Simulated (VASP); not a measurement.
# K26HF27 (a cell with a defect) in VASP: single point with HSE06

Aim: the single point of K26HF27 (a cell with a defect) with HSE06.

Everything below comes from runs of VASP 6.6.1. Logs are shortened: lines on timing, memory, paths and dates and some standing lists are left out, and cuts for length are marked.

**1. The cell of the first run**

The cell holds a defect, 54 atoms: a = 11.262 Å, b = 11.262 Å, c = 11.262 Å, α = 60.00°, β = 60.00°, γ = 60.00°.

**2. Single point, HSE06**

The input, POSCAR:

```
K26HF27
1.0
    0.0000000000      7.9632402000      7.9632402000
    7.9632402000      0.0000000000      7.9632402000
    7.9632402000      7.9632402000      0.0000000000
K F H
26 27 1
Direct
    0.0036426680      0.0013660045     -0.0019831430
   -0.0016997502     -0.0034248087      0.3359420499
    0.0024877801     -0.0051915218      0.6681060340
    0.0021607171      0.3324108960     -0.0076258932
   -0.0080031954      0.3347183050      0.3272676965
   -0.0009675438      0.3330514809      0.6663295915
   -0.0081153942      0.6667804739      0.0059378418
   -0.0086855257      0.6708800054      0.3285008650
   -0.0026395527      0.6666385907      0.6677733288
    0.3260542397      0.0014016975     -0.0020188225
    0.3379296537     -0.0065898613      0.3325891620
    0.3275659285      0.0070073397      0.6669705304
    0.3272969528      0.3312709294      0.0045429275
    0.3323911013      0.3316045300      0.3327468075
    0.3303925132      0.3328431320      0.6665387915
    0.3314353369      0.6634405434      0.0028038880
    0.3381191273      0.6710534950      0.3283275914
    0.3378920502      0.6721150622      0.6646020255
    0.6648577218     -0.0156695379      0.0150511279
    0.6652210194     -0.0065537958      0.3325987895
    0.6637325918     -0.0051619765      0.6681099380
    0.6660220460      0.3312758483      0.0045722082
    0.6752261062      0.3347846288      0.3272672326
    0.6649423086      0.3048007278      0.6945771473
    0.6645444055      0.6667900639      0.0059708162
    0.6545984584      0.6721141010      0.6646667655
    0.1618604306      0.1653090532      0.1676694454
    0.1558989441      0.1747801018      0.4987472595
    0.1647721280      0.1748684744      0.8245122411
    0.1611542576      0.4977590209      0.1718325732
    0.1648934723      0.5001176652      0.4992639410
    0.1739709206      0.5006324597      0.8244858386
    0.1648211130      0.8281915397      0.1711899653
    0.1687032436      0.8274651183      0.5016118862
    0.1679463224      0.8316640287      0.8340241839
    0.4983666173      0.1673698789      0.1650401940
    0.4997080088      0.1748952241      0.4987502431
    0.4917372989      0.1650155164      0.8343658524
    0.4983980363      0.4977684269      0.1719158962
    0.5643108459      0.5202941874      0.4790997281
    0.5000794663      0.4929315979      0.8360524175
    0.4841806576      0.8443402795      0.1550411854
    0.4839823673      0.8498202063      0.5114280530
    0.4954574376      0.8317141918      0.8340716526
    0.8342532565      0.1653575634      0.1677200049
    0.8296788116      0.1633293735      0.5064464697
    0.8379772827      0.1649085088      0.8344710369
    0.8458470939      0.4879539631      0.1495596950
    0.7670564255      0.5197339383      0.4796455526
    0.8300484680      0.5006345197      0.8246003663
    0.8454758091      0.8443432570      0.1550380505
    0.8313615104      0.8275472433      0.5016216417
    0.8313952311      0.8343395436      0.8320133961
    0.6654663698      0.5301985071      0.4690684162
```

The input, INCAR.step1:

```
PREC = Accurate ; ENCUT = 520
EDIFF = 1E-5 ; ISMEAR = -1
SIGMA = 0.01 ; LREAL = Auto
LASPH = True ; NELM = 80
ALGO = Normal ; ISIF = 2
LWAVE = True ; NBANDS = 245
GGA = PE ; LUSENCCL = False
```

The input, INCAR.step2:

```
PREC = Accurate ; ENCUT = 520
EDIFF = 1E-7 ; ISMEAR = -1
SIGMA = 0.01 ; LREAL = Auto
LASPH = True ; NELM = 80
ALGO = Normal ; ISIF = 2
LWAVE = False ; LCHARG = True
GGA = PE ; LHFCALC = True
HFSCREEN = 0.2079 ; PRECFOCK = Fast
LELF = True ; LVHAR = True
NBANDS = 245 ; ISTART = 1
LUSENCCL = False
```

The input, KPOINTS:

```
Automatic mesh
0
Gamma
  1 1 1
  0.25 0.25 0.25
```

Potentials or basis: VASP PAW PBE potentials, release 64 (K_sv, F, H).

Launch:

```bash
$ cat potpaw_PBE.64/K_sv/POTCAR potpaw_PBE.64/F/POTCAR potpaw_PBE.64/H/POTCAR > POTCAR
$ cp INCAR.step1 INCAR
$ mpirun -np 1 vasp_std > vasp.out
$ cp INCAR.step2 INCAR
$ mpirun -np 1 vasp_std > vasp.out
```

OUTCAR:

```text
PREC = Accurate
   ENCUT = 520
   EDIFF = 1E-7
   ISMEAR = -1
   LREAL = Auto
   LASPH = True
   NELM = 80
   ISIF = 2
   GGA = PE
   LHFCALC = True
   HFSCREEN = 0.2079
   PRECFOCK = Fast
   ISTART = 1

 ion  position               nearest neighbor table
   1  0.004  0.001  0.998-  51 2.51  47 2.62  35 2.66  45 2.66  33 2.66  29 2.67  10 3.63   4 3.69
                            12 3.69   8 3.72   6 3.74   2 3.75  16 3.75  22 3.76   3 3.76  20 3.79
   2  0.998  0.997  0.336-  45 2.65  27 2.65  33 2.65  52 2.68  34 2.68  46 2.69  23 3.73   5 3.73
                             9 3.73  17 3.75  10 3.75   1 3.75   8 3.75  21 3.75   3 3.75  20 3.79
   3  0.002  0.995  0.668-  35 2.64  53 2.64  34 2.66  28 2.66  46 2.66  47 2.68  24 3.66  18 3.71
                            12 3.73   9 3.73   7 3.75   2 3.75   1 3.76  11 3.78   6 3.78
   4  0.002  0.332  0.992-  48 2.49  29 2.59  45 2.67  27 2.67  50 2.71  32 2.71  15 3.68   6 3.69
                            10 3.69   1 3.69   9 3.71  22 3.73  13 3.73  23 3.73   5 3.73  25 3.79
   5  0.992  0.335  0.327-  48 2.59  27 2.62  30 2.65  46 2.66  28 2.67  49 2.77  23 3.57   7 3.68
                            13 3.71   2 3.73   4 3.73   8 3.79
   6  0.999  0.333  0.666-  29 2.58  50 2.60  28 2.60  47 2.62  31 2.65   4 3.69  12 3.69  15 3.73
                             1 3.74  14 3.76   9 3.76  24 3.78  22 3.78   3 3.78   8 3.81
   7  0.992  0.667  0.006-  48 2.60  51 2.61  53 2.66  30 2.67  35 2.72  32 2.77  19 3.63   8 3.65
                             5 3.68  25 3.69   3 3.75  13 3.78   9 3.78   4 3.79  16 3.79   1 3.79
   8  0.991  0.671  0.329-  51 2.55  52 2.63  30 2.63  33 2.64  31 2.74   7 3.65  20 3.65   1 3.72
                             2 3.75  16 3.75   5 3.79  26 3.79   6 3.81
   9  0.997  0.667  0.668-  53 2.64  52 2.65  34 2.65  50 2.66  32 2.66  31 2.67   4 3.71   2 3.73
                             3 3.73  21 3.73  15 3.75   6 3.76   7 3.78  25 3.78
  10  0.326  0.001  0.998-  42 2.51  38 2.62  27 2.66  44 2.66  33 2.66  29 2.67   1 3.63   4 3.69
                            12 3.69  17 3.72  15 3.73   2 3.75  16 3.75  13 3.76  21 3.76  11 3.79
  11  0.338  0.993  0.333-  43 2.60  42 2.61  36 2.66  34 2.67  27 2.72  28 2.77  19 3.63  17 3.65
                            18 3.68  20 3.69  13 3.75   3 3.78  14 3.78  12 3.79   2 3.79  10 3.79
  12  0.328  0.007  0.667-  43 2.49  29 2.59  35 2.67  44 2.67  28 2.71  37 2.71  15 3.68   6 3.69
                            10 3.69   1 3.69  14 3.71   3 3.73  21 3.73  18 3.73  26 3.73  11 3.79
  13  0.327  0.331  0.005-  27 2.64  36 2.64  30 2.66  32 2.66  41 2.66  38 2.68  24 3.66   5 3.71
                             4 3.73  14 3.73  11 3.75  16 3.75  10 3.76   7 3.78  15 3.78
  14  0.332  0.332  0.333-  36 2.64  30 2.65  39 2.65  28 2.66  37 2.66  31 2.67  12 3.71  16 3.73
                            22 3.73  13 3.73  15 3.75   6 3.76  20 3.78  11 3.78
  15  0.330  0.333  0.667-  29 2.58  32 2.60  37 2.60  38 2.62  31 2.65  12 3.68   4 3.68   6 3.73
                            10 3.73  14 3.75   9 3.75  13 3.78  21 3.78  24 3.78  17 3.81
  16  0.331  0.663  0.003-  35 2.65  44 2.65  33 2.65  30 2.68  39 2.68  41 2.69  18 3.73  26 3.73
                            14 3.73  17 3.75   1 3.75  10 3.75   8 3.75  13 3.75  22 3.75   7 3.79
  17  0.338  0.671  0.328-  42 2.55  34 2.63  39 2.63  33 2.63  31 2.74  25 3.65  11 3.65  10 3.72
                             2 3.75  16 3.75  23 3.79  18 3.79  15 3.81
  18  0.338  0.672  0.665-  43 2.59  35 2.62  34 2.65  41 2.66  32 2.67  40 2.77  26 3.57  11 3.68
                             3 3.71  16 3.73  12 3.73  17 3.79
  19  0.665  0.984  0.015-  51 2.57  42 2.57  53 2.66  36 2.66  47 2.82  38 2.82  24 3.61  11 3.63
                            25 3.63  20 3.63   7 3.63
  20  0.665  0.993  0.333-  43 2.60  51 2.61  36 2.66  52 2.67  45 2.72  37 2.77  19 3.63   8 3.65
                            26 3.68  11 3.69  22 3.75  21 3.78  14 3.78  12 3.79   2 3.79   1 3.79
  21  0.664  0.995  0.668-  44 2.64  53 2.64  52 2.66  37 2.66  46 2.66  38 2.68  24 3.66  26 3.71
                            12 3.73   9 3.73  25 3.75   2 3.75  10 3.76  20 3.78  15 3.78
  22  0.666  0.331  0.005-  45 2.64  36 2.64  39 2.66  50 2.66  41 2.66  47 2.68  24 3.66  23 3.71
                             4 3.73  14 3.73  20 3.75  16 3.75   1 3.76  25 3.78   6 3.78
  23  0.675  0.335  0.327-  48 2.59  45 2.62  39 2.65  46 2.66  37 2.67  40 2.77   5 3.57  25 3.68
[... 5 lines left out ...]
  26  0.655  0.672  0.665-  43 2.59  44 2.62  52 2.65  41 2.66  50 2.67  49 2.77  18 3.57  20 3.68
                            21 3.71  16 3.73  12 3.73   8 3.79
  27  0.162  0.165  0.168-   5 2.62  13 2.64   2 2.65  10 2.66   4 2.67  11 2.72
  28  0.156  0.175  0.499-   6 2.60  14 2.66   3 2.66   5 2.67  12 2.71  11 2.77
  29  0.165  0.175  0.825-  15 2.58   6 2.58  12 2.59   4 2.59   1 2.67  10 2.67
  30  0.161  0.498  0.172-   8 2.63  14 2.65   5 2.65  13 2.66   7 2.67  16 2.68
  31  0.165  0.500  0.499-  15 2.65   6 2.65  14 2.67   9 2.67  17 2.74   8 2.74
  32  0.174  0.501  0.824-  15 2.60   9 2.66  13 2.66  18 2.67   4 2.71   7 2.77
  33  0.165  0.828  0.171-  17 2.63   8 2.64   2 2.65  16 2.65   1 2.66  10 2.66
  34  0.169  0.827  0.502-  17 2.63   9 2.65  18 2.65   3 2.66  11 2.67   2 2.68
  35  0.168  0.832  0.834-  18 2.62   3 2.64  16 2.65   1 2.66  12 2.67   7 2.72
  36  0.498  0.167  0.165-  22 2.64  13 2.64  14 2.64  19 2.66  11 2.66  20 2.66
  37  0.500  0.175  0.499-  15 2.60  14 2.66  21 2.66  23 2.67  12 2.71  20 2.77
  38  0.492  0.165  0.834-  24 2.51  15 2.62  10 2.62  13 2.68  21 2.68  19 2.82
  39  0.498  0.498  0.172-  17 2.63  14 2.65  23 2.65  22 2.66  25 2.67  16 2.68
[... 228 lines left out ...]
   ISPIN  =      1    spin polarized calculation?
   LNONCOLLINEAR =      F non collinear calculations
   LSORBIT =      F    spin-orbit coupling
   LASPH  =      T    aspherical Exc in radial PAW
   ENCUT  =  520.0 eV  38.22 Ry    6.18 a.u.  20.94 20.94 20.94*2*pi/ulx,y,z
   NELM   =     80;   NELMIN=  2; NELMDL=  0     # of ELM steps
   EDIFF  = 0.1E-06   stopping-criterion for ELM
   LREAL  =      T    real-space projection
   EDIFFG = 0.1E-05   stopping-criterion for IOM
   NSW    =      0    number of steps for IOM
   IBRION =     -1    ionic relax: 0-MD 1-quasi-New 2-CG
   NFREE  =      0    steps in history (QN), initial steepest desc. (CG)
   ISIF   =      2    stress and relaxation
   ISYM   =      3    0-nonsym 1-usesym 2-fastsym
   POTIM  = 0.5000    time-step for ionic-motion
   TEBEG  =    0.0;   TEEND  =   0.0 temperature during run
   PSTRESS=    0.0 pullay stress
   NELECT =     424.0000    total number of electrons
   NUPDOWN=      -1.0000    fix difference up-down
   EMIN   =  10.00;   EMAX   =-10.00  energy-range for DOS
   EFERMI =   0.00;   METHOD = LEGACY
   ISMEAR =    -1;   SIGMA  =   0.01  broadening in eV -4-tet -1-fermi 0-gaus
   EFERMI_NEDOS =   21; number of points for ismear=-14 and -15
   IALGO  =     38    algorithm
   IMIX   =      1    mixing-type and parameters
     AMIX     =   0.40;   BMIX     =  1.00
     AMIX_MAG =   1.60;   BMIX_MAG =  1.00
  volume/ion in A,a.u.               =      18.70       126.21
  Fermi-wavevector in a.u.,A,eV,Ry     =   1.225830  2.316483 20.444925  1.502660
  Thomas-Fermi vector in A             =   2.360854
   LORBIT       =      0    0 simple, 1 ext, 2 COOP (PROOUT), +10 PAW based schemes
   GGA     = PE    functional components
   LHFCALC =     T    Hartree Fock is set to
   PRECFOCK=fast      Normal, Fast or Accurate (Low or Medium for compatibility)
   ENCUT4O =  -1.0   cutoff for four orbital integrals eV
   NKREDX  =     1    reduce k-point grid by
   NKREDY  =     1    reduce k-point grid by
   NKREDZ  =     1    reduce k-point grid by
   AEXX    =    0.2500 exact exchange contribution
   HFSCREEN=    0.2079 screening length (either q_TF or 0.3 A-1)
   HFSCREENC=   0.2079 screening length for correlation (either q_TF or 0.3 A-1)
   ENCUTFOCK=  -1.0 apply spherical cutoff to Coloumb kernel
   IVDW    =     0    specifies the selected vdW correction
   LEPSILON=     F    determine dielectric tensor
   LRPA    =     F    only Hartree local field effects (RPA)
 non-spin polarized calculation
  energy-cutoff  :      520.00
  volume of cell :     1009.95
 maximum number of plane-waves:     27166
 NGX is ok and might be reduce to    84
  NGX = 48; NGY = 48; NGZ = 48

 number of electron     424.0000021 magnetization

 Free energy of the ion-electron system (eV)
  ---------------------------------------------------
  ext. energy  EPLUGINS =         0.00000000
  ---------------------------------------------------
  free energy    TOTEN  =      -268.86703154 eV

  energy without entropy =     -268.86703154  energy(sigma->0) =     -268.86703154

 E-fermi :  -3.8314     XC(G=0):  -6.9192

 val. band max:       -4.1600437039   @ k =   0.2500   0.2500   0.2500
 cond. band min:       3.8598021412   @ k =   0.0000   0.2500   0.0000
 fundamental gap:      8.0198458451
 Fermi energy:        -3.8314149777

 k-point     1 :       0.2500    0.2500    0.2500
  band No.  band energies     occupation
      1     -32.3415      2.00000
      2     -32.3212      2.00000
      3     -32.1779      2.00000
      4     -32.1101      2.00000
      5     -32.0952      2.00000
      6     -32.0008      2.00000
[... 897 lines left out ...]
    223       6.3558      0.00000
    224       6.4250      0.00000
 [bands above 224 left out]

------------------------ aborting loop because EDIFF is reached ----------------------------------------

  FORCE on cell =-STRESS in cart. coord.  units (eV):
  Direction    XX          YY          ZZ          XY          YZ          ZX
  --------------------------------------------------------------------------------------
  -------------------------------------------------------------------------------------
  Total        9.1490561      7.4678293      7.4544784     -0.4009213     -1.6877066     -0.4047466
  in kB       14.5140104     11.8469218     11.8257419     -0.6360193     -2.6773682     -0.6420877
  external PRESSURE =      12.7288914 kB  Pullay stress =       0.0000000 kB

 VOLUME and BASIS-vectors are now :
 -----------------------------------------------------------------------------
  energy-cutoff  :      520.00
  volume of cell :     1009.95
      direct lattice vectors                 reciprocal lattice vectors
     0.000000000  7.963240200  7.963240200    -0.062788512  0.062788512  0.062788512
     7.963240200  0.000000000  7.963240200     0.062788512 -0.062788512  0.062788512
     7.963240200  7.963240200  0.000000000     0.062788512  0.062788512 -0.062788512

 POSITION                                       TOTAL-FORCE (eV/Angst)
 -----------------------------------------------------------------------------------
      7.95833      7.97646      0.03989         0.000772      0.004974      0.016196
     10.61115     10.62489     15.88567        -0.000176      0.002785     -0.005905
     13.24219      5.34010      7.94171        -0.003036      0.001340     -0.003061
     10.54958      7.91972      2.66427        -0.009920     -0.000075      0.001680
      5.27155     10.50562     10.56495         0.007048      0.004167      0.000434
      7.95831     13.26168     10.60770        -0.004423     -0.024616     -0.005631
[... 46 lines left out ...]
     13.26957     13.24612     13.26465         0.000052     -0.000032      0.004235
      7.95740      9.03457      9.52137         0.005696     -0.006492      0.013952
 -----------------------------------------------------------------------------------
    total drift:                               -0.002781     -0.025014     -0.033557

  FREE ENERGIE OF THE ION-ELECTRON SYSTEM (eV)
  ---------------------------------------------------
  free  energy   TOTEN  =      -268.8670315440 eV

  energy  without entropy=     -268.8670315440  energy(sigma->0) =     -268.86703154
```

Run time: 62 min. Hardware: 1 × NVIDIA H100 80GB with 1 thread of AMD EPYC 7R13 (Zen 3), shared host; peak memory 2.1 GiB.

What came out:

```
Free energy            : -268.8670 eV
Pressure               : 1.3 GPa
Largest force          : 0.078 eV/Å
Band gap on the k mesh : 8.02 eV
```

Forces on the atoms (eV/Å):
```
K    0.001  0.005  0.016
K    0.000  0.003 -0.006
K   -0.003  0.001 -0.003
K   -0.010  0.000  0.002
K    0.007  0.004  0.000
K   -0.004 -0.025 -0.006
K   -0.002 -0.002  0.005
K    0.001  0.007 -0.016
K    0.004 -0.004 -0.001
K    0.000 -0.012 -0.002
K    0.003 -0.002 -0.001
K    0.010 -0.001  0.003
K    0.001  0.000  0.002
K   -0.006 -0.005 -0.004
K    0.000 -0.007  0.017
K    0.002  0.003 -0.008
K    0.001  0.017 -0.009
K   -0.008  0.001 -0.006
K    0.002 -0.006  0.001
K    0.004 -0.004  0.005
K   -0.002  0.000  0.002
K    0.007  0.001 -0.003
K    0.008  0.001 -0.006
K    0.000 -0.002  0.001
K   -0.004  0.000 -0.002
K   -0.004  0.001 -0.001
F   -0.003  0.001 -0.002
F   -0.006  0.000 -0.001
F   -0.002  0.007 -0.002
F   -0.003  0.000  0.002
F    0.000 -0.002  0.007
F    0.006  0.001  0.000
F   -0.002 -0.002  0.004
F    0.000 -0.001  0.000
F    0.004  0.000  0.000
F    0.003 -0.001  0.003
F   -0.008  0.000  0.001
F   -0.002  0.005 -0.010
F   -0.002 -0.001  0.000
F   -0.004 -0.058 -0.053
F   -0.001  0.001  0.003
F    0.000  0.017  0.003
F   -0.018 -0.001  0.001
F    0.001  0.002 -0.001
F   -0.001  0.003  0.000
F    0.002  0.001  0.002
F   -0.002  0.009 -0.005
F    0.020 -0.002  0.001
F   -0.002  0.049  0.058
F    0.007  0.001  0.001
F    0.001 -0.002 -0.016
F    0.001  0.001  0.003
F    0.000  0.000  0.004
H    0.006 -0.006  0.014
```

Caveat: the PAW data sets were made with another functional, which shifts forces and pressure a little.
